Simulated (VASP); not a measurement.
# BaIrO3 (Pm-3m) in VASP: notebook

BaIrO3 is run at these levels: PBEsol; tasks: single point.

Program: VASP 6.6.1. These are calculated values, not measurements. Logs are shortened: lines on timing, memory, paths and dates and some standing lists are left out, and cuts for length are marked.

**1. The cell of the first run**

Symmetry: Pm-3m, No. 221, cubic system. The conventional cell has a = 4.080 Å, b = 4.080 Å, c = 4.080 Å, α = 90.00°, β = 90.00°, γ = 90.00°. Within 3.8 Å of Ba (site symmetry m-3m) lie 12 O at 2.88 Å and 8 Ir at 3.53 Å. Within 2.7 Å of Ir (site symmetry m-3m) lie 6 O at 2.04 Å. Within 2.7 Å of O (site symmetry 4/mmm) lie 2 Ir at 2.04 Å.

**2. Single point, PBEsol (13.58 Å³/atom)**

INCAR reads:

```
  PREC = Accurate
  ENCUT = 1340
  EDIFF = 1E-6
  ISMEAR = 0
  SIGMA = 0.1
  LREAL = False
  LASPH = True
  NELM = 120
  ALGO = Normal
  ISIF = 2
  LWAVE = False
  LCHARG = False
  GGA = PS
  NBANDS = 30
  GGA_COMPAT = False
```

KPOINTS reads:

```
Automatic mesh
0
Gamma
  10 10 10
```

POSCAR reads:

```
BaIrO3
1.0
    4.0797540672      0.0000000000      0.0000000000
    0.0000000000      4.0797540672      0.0000000000
    0.0000000000      0.0000000000      4.0797540672
Ba Ir O
1 1 3
Direct
    0.5000000000      0.5000000000      0.5000000000
    0.0000000000      0.0000000000      0.0000000000
    0.5000000000      0.0000000000      0.0000000000
    0.0000000000      0.5000000000      0.0000000000
    0.0000000000      0.0000000000      0.5000000000
```

Potentials or basis: VASP PAW PBE potentials, release 64 (Ba_sv, Ir_sv_GW, O_h).

On the command line:

```console
$ cat potpaw_PBE.64/Ba_sv/POTCAR potpaw_PBE.64/Ir_sv_GW/POTCAR potpaw_PBE.64/O_h/POTCAR > POTCAR
$ mpirun -np 1 vasp_std > vasp.out
```

OUTCAR:

```text
PREC = Accurate
   ENCUT = 1340
   EDIFF = 1E-6
   ISMEAR = 0
   LREAL = False
   LASPH = True
   NELM = 120
   ISIF = 2
   GGA = PS

 ion  position               nearest neighbor table
   1  0.500  0.500  0.500-   3 2.88   4 2.88   5 2.88   3 2.88   4 2.88   3 2.88   5 2.88   3 2.88
                             4 2.88   5 2.88   4 2.88   5 2.88   2 3.53   2 3.53   2 3.53   2 3.53
   2  0.000  0.000  0.000-   3 2.04   4 2.04   5 2.04   5 2.04   4 2.04   3 2.04   1 3.53   1 3.53
                             1 3.53   1 3.53   1 3.53   1 3.53   1 3.53   1 3.53
   3  0.500  0.000  0.000-   2 2.04   2 2.04   1 2.88   1 2.88   1 2.88   1 2.88
   4  0.000  0.500  0.000-   2 2.04   2 2.04   1 2.88   1 2.88   1 2.88   1 2.88
   5  0.000  0.000  0.500-   2 2.04   2 2.04   1 2.88   1 2.88   1 2.88   1 2.88

  LATTYP: Found a simple cubic cell.
 ALAT       =     4.0797540672

  Lattice vectors:

 A1 = (   4.0797540672,   0.0000000000,   0.0000000000)
 A2 = (   0.0000000000,   4.0797540672,   0.0000000000)
 A3 = (   0.0000000000,   0.0000000000,   4.0797540672)

Analysis of symmetry for initial positions (statically):
=====================================================================
 Subroutine PRICEL returns:
 Original cell was already a primitive cell.

 Routine SETGRP: Setting up the symmetry group for a
 simple cubic supercell.

 Subroutine GETGRP returns: Found 48 space group operations
 (whereof 48 operations were pure point group operations)
 out of a pool of 48 trial point group operations.

The static configuration has the point symmetry O_h .

Analysis of symmetry for dynamics (positions and initial velocities):
=====================================================================
 Subroutine PRICEL returns:
 Original cell was already a primitive cell.

 Routine SETGRP: Setting up the symmetry group for a
 simple cubic supercell.

 Subroutine GETGRP returns: Found 48 space group operations
 (whereof 48 operations were pure point group operations)
 out of a pool of 48 trial point group operations.

The dynamic configuration has the point symmetry O_h .

 Subroutine INISYM returns: Found 48 space group operations
 (whereof 48 operations are pure point group operations),
 and found     1 'primitive' translations

----------------------------------------------------------------------------------------

                                     Primitive cell

  volume of cell :      67.9050

  direct lattice vectors                    reciprocal lattice vectors
     4.079754067  0.000000000  0.000000000     0.245112814  0.000000000  0.000000000
     0.000000000  4.079754067  0.000000000     0.000000000  0.245112814  0.000000000
     0.000000000  0.000000000  4.079754067     0.000000000  0.000000000  0.245112814

[... 96 lines left out ...]
   ISYM   =      2    0-nonsym 1-usesym 2-fastsym
   POTIM  = 0.5000    time-step for ionic-motion
   TEBEG  =    0.0;   TEEND  =   0.0 temperature during run
   PSTRESS=    0.0 pullay stress
   NELECT =      45.0000    total number of electrons
   NUPDOWN=      -1.0000    fix difference up-down
   EMIN   =  10.00;   EMAX   =-10.00  energy-range for DOS
   EFERMI =   0.00;   METHOD = LEGACY
   ISMEAR =     0;   SIGMA  =   0.10  broadening in eV -4-tet -1-fermi 0-gaus
   EFERMI_NEDOS =   21; number of points for ismear=-14 and -15
   IALGO  =     38    algorithm
   IMIX   =      4    mixing-type and parameters
     AMIX     =   0.40;   BMIX     =  1.00
     AMIX_MAG =   1.60;   BMIX_MAG =  1.00
  volume/ion in A,a.u.               =      13.58        91.65
  Fermi-wavevector in a.u.,A,eV,Ry     =   1.427288  2.697184 27.717131  2.037152
  Thomas-Fermi vector in A             =   2.547474
   LORBIT       =      0    0 simple, 1 ext, 2 COOP (PROOUT), +10 PAW based schemes
   GGA     = PS    functional components
   LHFCALC =     F    Hartree Fock is set to
   AEXX    =    0.0000 exact exchange contribution
   IVDW    =     0    specifies the selected vdW correction
   LEPSILON=     F    determine dielectric tensor
   LRPA    =     F    only Hartree local field effects (RPA)
 non-spin polarized calculation
 Gauss-broadening in eV      SIGMA  =   0.10
  energy-cutoff  :     1340.00
  volume of cell :       67.91
 maximum number of plane-waves:      7624
 NGX is ok and might be reduce to    50
   NGX = 25   NGY = 25   NGZ = 25

 number of electron      45.0000003 magnetization

 Free energy of the ion-electron system (eV)
  ---------------------------------------------------
  ext. energy  EPLUGINS =         0.00000000
  ---------------------------------------------------
  free energy    TOTEN  =       -35.90451972 eV

  energy without entropy =      -35.88167142  energy(sigma->0) =      -35.89309557

 E-fermi :   5.5666     XC(G=0): -11.6668

 val. band max:        5.5653290262   @ k =   0.4000   0.3000   0.2000
 cond. band min:       5.5971418233   @ k =   0.5000   0.3000   0.2000
 fundamental gap:      0.0318127971
 Fermi energy:         5.5666163035

 k-point     1 :       0.0000    0.0000    0.0000
  band No.  band energies     occupation
      1     -88.0000      2.00000
      2     -44.7338      2.00000
      3     -44.7338      2.00000
      4     -44.7338      2.00000
      5     -20.8399      2.00000
      6     -13.4417      2.00000
[... 781 lines left out ...]
     29      12.3353      0.00000
     30      12.8224      0.00000

 [... further k-points ...]

------------------------ aborting loop because EDIFF is reached ----------------------------------------

  FORCE on cell =-STRESS in cart. coord.  units (eV):
  Direction    XX          YY          ZZ          XY          YZ          ZX
  --------------------------------------------------------------------------------------
  -------------------------------------------------------------------------------------
  Total       -3.3684921     -3.3684921     -3.3684921      0.0000000     -0.0000000     -0.0000000
  in kB      -79.4774928    -79.4774928    -79.4774928      0.0000000     -0.0000000     -0.0000000
  external PRESSURE =     -79.4774928 kB  Pullay stress =       0.0000000 kB

 VOLUME and BASIS-vectors are now :
 -----------------------------------------------------------------------------
  energy-cutoff  :     1340.00
  volume of cell :       67.91
      direct lattice vectors                 reciprocal lattice vectors
     4.079754067  0.000000000  0.000000000     0.245112814  0.000000000  0.000000000
     0.000000000  4.079754067  0.000000000     0.000000000  0.245112814  0.000000000
     0.000000000  0.000000000  4.079754067     0.000000000  0.000000000  0.245112814

 POSITION                                       TOTAL-FORCE (eV/Angst)
 -----------------------------------------------------------------------------------
      2.03988      2.03988      2.03988         0.000000      0.000000      0.000000
      0.00000      0.00000      0.00000         0.000000      0.000000      0.000000
      2.03988      0.00000      0.00000         0.000000      0.000000      0.000000
      0.00000      2.03988      0.00000         0.000000      0.000000      0.000000
      0.00000      0.00000      2.03988         0.000000      0.000000      0.000000
 -----------------------------------------------------------------------------------
    total drift:                                0.000000      0.000000     -0.000000

  FREE ENERGIE OF THE ION-ELECTRON SYSTEM (eV)
  ---------------------------------------------------
  free  energy   TOTEN  =       -35.9045197159 eV

  energy  without entropy=      -35.8816714223  energy(sigma->0) =      -35.89309557
```

It took 11 min on 1 thread of AMD EPYC 7R43 (Zen 3), shared host; peak memory 0.66 GiB.

What came out:

```yaml
Free_energy: -35.9045 eV
Pressure: -7.9 GPa
Band_gap_on_the_k_mesh: zero (an odd number of electrons rules out a gap without spin polarisation)
```

Levels at points of the mesh, in eV from the Fermi level:
| k point | band 19 | band 20 | band 21 | band 22 | band 23 | band 24 | band 25 | band 26 | band 27 | band 28 |
| --- | --- | --- | --- | --- | --- | --- | --- | --- | --- | --- |
| (0.00, 0.00, 0.00) | -2.83 | -2.83 | -2.21 | -2.21 | -2.21 | -0.50 | -0.50 | 3.35 | 3.35 | 3.94 |
| (0.50, 0.00, 0.00) | -2.95 | -2.82 | -2.82 | -0.49 | -0.06 | -0.06 | 1.96 | 5.22 | 5.63 | 6.34 |
| (0.50, 0.50, 0.00) | -2.71 | -1.86 | -0.16 | -0.16 | 0.25 | 0.55 | 5.34 | 5.81 | 6.31 | 7.93 |
| (0.50, 0.50, 0.50) | -1.78 | -1.78 | 0.69 | 0.69 | 0.69 | 4.65 | 4.65 | 4.65 | 5.34 | 5.34 |

Caveat: the cell stands under tension; the PAW data sets were made with another functional, which shifts forces and pressure a little; spin-orbit coupling is left out, which moves the levels of the heavy elements; an odd number of electrons without spin polarisation forces a metal; a magnetic or distorted state may lie lower.

**3. Single point, PBEsol (13.20 Å³/atom)**

This run uses another cell than the first one, of 13.20 Å³/atom.

INCAR reads:

```
SYSTEM = BaIrO3
  ALGO = Normal
  EDIFF = 1E-6
  ENCUT = 1340
  GGA = PS
  GGA_COMPAT = .FALSE.
  ISIF = 2
  ISMEAR = 0
  LASPH = .TRUE.
  LCHARG = .FALSE.
  LREAL = .FALSE.
  LWAVE = .FALSE.
  NBANDS = 30
  NELM = 120
  PREC = Accurate
  SIGMA = 0.1
```

KPOINTS reads:

```
k-points
0
G
  10 10 10
  0 0 0
```

POSCAR: that of step 2 with these lines changed.

```diff
@@ -2,5 +2,5 @@
 1.0
-    4.0797540672      0.0000000000      0.0000000000
-    0.0000000000      4.0797540672      0.0000000000
-    0.0000000000      0.0000000000      4.0797540672
+    4.0408969055      0.0000000000      0.0000000000
+    0.0000000000      4.0408969055      0.0000000000
+    0.0000000000      0.0000000000      4.0408969055
 Ba Ir O
```

Potentials or basis: VASP PAW PBE potentials, release 64 (Ba_sv, Ir_sv_GW, O_h).

On the command line:

```console
$ cat potpaw_PBE.64/Ba_sv/POTCAR potpaw_PBE.64/Ir_sv_GW/POTCAR potpaw_PBE.64/O_h/POTCAR > POTCAR
$ mpirun -np 1 vasp_std > vasp.out
```

Run time: 7.1 min. Hardware: 1 thread of AMD EPYC 7R43 (Zen 3), shared host; peak memory 0.64 GiB.

Results (log left out):

```yaml
Free_energy: -35.9709 eV
Pressure: -3.5 GPa
Band_gap_on_the_k_mesh: zero (an odd number of electrons rules out a gap without spin polarisation)
```

Levels at points of the mesh, in eV from the Fermi level:
| k point | band 21 | band 22 | band 23 | band 24 | band 25 | band 26 |
| --- | --- | --- | --- | --- | --- | --- |
| (0.00, 0.00, 0.00) | -2.32 | -2.32 | -2.32 | -0.45 | -0.45 | 3.27 |
| (0.50, 0.00, 0.00) | -2.97 | -0.44 | -0.08 | -0.08 | 2.12 | 5.22 |
| (0.50, 0.50, 0.00) | -0.18 | -0.18 | 0.25 | 0.66 | 5.56 | 5.86 |
| (0.50, 0.50, 0.50) | 0.72 | 0.72 | 0.72 | 4.66 | 4.66 | 4.66 |

Caveat: the cell stands under tension; the PAW data sets were made with another functional, which shifts forces and pressure a little; spin-orbit coupling is left out, which moves the levels of the heavy elements; an odd number of electrons without spin polarisation forces a metal; a magnetic or distorted state may lie lower.

The gap in the log of VASP goes by the Fermi energy; the results here count the filled bands.